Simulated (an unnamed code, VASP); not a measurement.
**Cross-check of Ga14Ge17O55 (amorphous 29Ga2O3-71GeO2 (mol %)) between VASP and the unnamed code**

One calculation is typed for both programs; each brings its own data sets. How far apart do they land? The cell is taken from a series of runs on this material, whose earlier steps may have relaxed, scaled, displaced or heated it; both programs get it as it stands.

Calculated with the unnamed code; plane waves, with VASP 6.6.1 beside it; r2SCAN.

**1. Set-up**

The cell holds 86 atoms: 14 Ga, 17 Ge and 55 O. Cell: a = 10.359 Å, b = 10.359 Å, c = 10.359 Å, α = 90.0°, β = 90.0°, γ = 90.0°. As first built, before any earlier steps moved the atoms or strained the cell (in the runner's words): 86 atoms (14 Fe, 17 Ge, 55 O) placed at random at 4.41 g/cm^3, melted at 5000 K for 10 ps at fixed volume with the Morse and Coulomb pair potential with partial charges (Pedone, Malavasi, Menziani, Cormack and Segre, J. Phys. Chem. B 110, 11780 (2006)). Quenched from 5000 K to 300 K at 100 K/ps and fixed volume, held 5 ps, then minimised at fixed cell. Then Fe was replaced by Ga and the cell scaled by 1.006 (the potential has no terms for the new elements, so the cell is a start for a DFT relaxation).

**2. VASP: single point, r2SCAN**

With cell and atoms fixed, the geometry can't cause a difference; cores, projectors, grids and the points listed under the comparison can.

Lines of VASP's logs that name or quote its potential files are left out.

File INCAR:

```
SYSTEM = Ga14Ge17O55
PREC = Accurate
ENCUT = 660
EDIFF = 1E-06
NELM = 120
ISMEAR = -1
SIGMA = 0.05
LREAL = Auto
ALGO = Normal
METAGGA = R2SCAN
LASPH = .TRUE.
NBANDS = 440
LORBIT = 11
LWAVE = .FALSE.
LCHARG = .FALSE.
ISIF = 2
GGA_COMPAT = .FALSE.
EFERMI = MIDGAP
LMIXTAU = .TRUE.
NCORE = 2
```

File POSCAR:

```
Ga14Ge17O55
1.0
   10.3590800000      0.0000000000      0.0000000000
    0.0000000000     10.3590800000      0.0000000000
    0.0000000000      0.0000000000     10.3590800000
Ga Ge O
14 17 55
Direct
    0.2297000000      0.4581600000      0.7955100000
    0.5624300000      0.9895000000      0.8995100000
    0.2818800000      0.5693300000      0.4595300000
    0.1802900000      0.4831300000      0.1341600000
    0.8815500000      0.3962000000      0.2111100000
    0.6344800000      0.7600100000      0.1002800000
    0.9855000000      0.5569000000      0.4384500000
    0.4194400000      0.7159400000      0.9043000000
    0.9665200000      0.3440600000      0.6170400000
    0.6363500000      0.4857200000      0.8851400000
    0.5865000000      0.6500900000      0.4190500000
    0.4378500000      0.5528200000      0.1541700000
    0.7798000000      0.6216200000      0.6695400000
    0.4560900000      0.2221100000      0.7508400000
    0.7867500000      0.8657900000      0.4462600000
    0.1453500000      0.0468000000      0.9730400000
    0.6439500000      0.2288100000      0.1119200000
    0.4005900000      0.1692300000      0.4505700000
    0.3638400000      0.2519000000      0.0110400000
    0.9196500000      0.6661600000      0.1179400000
    0.8636300000      0.1568400000      0.9702000000
    0.2095000000      0.7885000000      0.1414700000
    0.1174200000      0.2607900000      0.3449200000
    0.5590400000      0.9951400000      0.2657800000
    0.8459000000      0.8480500000      0.8627100000
    0.0891400000      0.9456900000      0.3902000000
    0.6840600000      0.3383300000      0.4814100000
    0.7598000000      0.0945000000      0.6728900000
    0.1738900000      0.0858300000      0.6516100000
    0.9602300000      0.4511600000      0.8933100000
    0.4728900000      0.5283200000      0.6541500000
    0.9086200000      0.5625100000      0.2808100000
    0.7934400000      0.7604800000      0.1727600000
    0.1651800000      0.9570600000      0.5408000000
    0.0553100000      0.4479100000      0.7373100000
    0.4219000000      0.0278300000      0.3634100000
    0.7978700000      0.0072600000      0.5357900000
    0.9464100000      0.7533300000      0.9620700000
    0.5286300000      0.9059600000      0.1246600000
    0.9264100000      0.2812800000      0.8727800000
    0.6932600000      0.1186900000      0.9793800000
    0.5408300000      0.3831900000      0.7497700000
    0.9823800000      0.0476200000      0.0217200000
    0.5502300000      0.2307900000      0.4950700000
    0.8556200000      0.0308700000      0.8074700000
    0.2839000000      0.2649500000      0.3745100000
    0.4424900000      0.8729300000      0.8472800000
    0.1267700000      0.6429900000      0.4820500000
    0.3075200000      0.3046000000      0.8421400000
    0.5554400000      0.6252200000      0.9951600000
    0.3372500000      0.6948600000      0.0768700000
    0.1750600000      0.0327500000      0.8082600000
    0.1950600000      0.8927400000      0.0142700000
    0.0396700000      0.3712600000      0.4494800000
    0.8698000000      0.5011500000      0.5657600000
    0.6931900000      0.8576800000      0.9357400000
    0.5651100000      0.6358300000      0.2452700000
    0.6064800000      0.6134400000      0.7336800000
    0.1229400000      0.4826600000      0.9567200000
    0.2963400000      0.5360300000      0.2804300000
    0.3431200000      0.4214700000      0.0693300000
    0.2200100000      0.1703700000      0.0585200000
    0.0933000000      0.6615000000      0.1508500000
    0.3225000000      0.4505600000      0.5990800000
    0.8929400000      0.5040100000      0.0542500000
    0.8289000000      0.2525200000      0.1156400000
    0.0568500000      0.1039900000      0.3313000000
    0.4726500000      0.2117800000      0.1420000000
    0.8517500000      0.7796000000      0.7109100000
    0.7562000000      0.3497300000      0.3339400000
    0.5979800000      0.4831500000      0.5100200000
    0.6007100000      0.0855300000      0.7284600000
    0.6392400000      0.8767100000      0.3616100000
    0.6216600000      0.3814800000      0.0303000000
    0.0468900000      0.1848400000      0.6193700000
    0.8103800000      0.5152400000      0.8248500000
    0.0718700000      0.3522200000      0.2051000000
    0.6699000000      0.1184500000      0.2482600000
    0.4353100000      0.6561200000      0.5185600000
    0.3399200000      0.1462300000      0.6159900000
    0.7381900000      0.7095000000      0.4989800000
    0.9447800000      0.8547500000      0.3820300000
    0.2032900000      0.8682100000      0.2895100000
    0.7883600000      0.2604400000      0.6090000000
    0.4483800000      0.1345100000      0.9079400000
    0.3572300000      0.5889300000      0.7949100000
```

File KPOINTS:

```
Automatic mesh
0
Gamma
1 1 1
0 0 0
```

PAW data sets: Ga_d, Ge_d and O (PBE family, release 64).

Started as:

```sh
$ mpirun -np 8 vasp_gam
```

Numbers of over 12 decimals in the logs are rounded to 6 here.

The program printed:

```text
[banner, memory and clock lines left out]
running    8 mpi-ranks, on    1 nodes
[...]
|                                                                             |
|               ----> ADVICE to this user running VASP <----                  |
|                                                                             |
|     You enforced a specific xc type in the INCAR file but a different       |
|     [... a line on the potential file left out ...]
|     I HOPE YOU KNOW WHAT YOU ARE DOING!                                     |
|                                                                             |

 LDA part: xc-table for (None), standard interpolation
 POSCAR, INCAR and KPOINTS ok, starting setup
[...]
entering main loop
       N       E                     dE             d eps       ncg     rms          rms(c)
DAV:   1     0.268865466017E+05    0.26887E+05   -0.28378E+05  1000   0.509E+03
DAV:   2     0.646366449956E+04   -0.20423E+05   -0.18839E+05   880   0.149E+03
DAV:   3     0.234042701838E+03   -0.62296E+04   -0.58579E+04  1024   0.477E+02
DAV:   4    -0.989006466137E+03   -0.12230E+04   -0.11807E+04  1064   0.213E+02
[...]
DAV:  23    -0.875105210766E+03   -0.29121E-04   -0.25778E-05   912   0.176E-02    0.328E-03
DAV:  24    -0.875105205586E+03    0.51803E-05   -0.61057E-06   952   0.736E-03    0.247E-03
DAV:  25    -0.875105205413E+03    0.17224E-06   -0.72248E-07   576   0.592E-03
   1 F= -.87510521E+03 E0= -.87510521E+03  d E =-.185855E-07
```

Hardware: 8 MPI ranks of Intel Xeon 6975P-C (Granite Rapids), shared host.

Parts of OUTCAR (step 2):

```text
  FREE ENERGIE OF THE ION-ELECTRON SYSTEM (eV)
  ---------------------------------------------------
  free  energy   TOTEN  =      -875.1052054134 eV

  energy  without entropy=     -875.1052053948  energy(sigma->0) =     -875.10520540
```

The run ends at a pressure of -3.35 GPa, with forces up to 0.26 eV/Å.

(Part 1 of 2 ends here.)

[Lines on the potential files, build, host, timing and source positions are cut from VASP's logs without a mark.]

[Logs are printed without paths, hosts, clocks, repeated set-up lines and the standing remarks that a program may print on its own settings, such as how far it seeks lower states.]

[Hosts, paths, dates, database ids (printed as entryN), source tags and the programs' standing remarks are cut or masked in the printed files.]

[VASP runs that did not converge can be left out without a line of their own.]
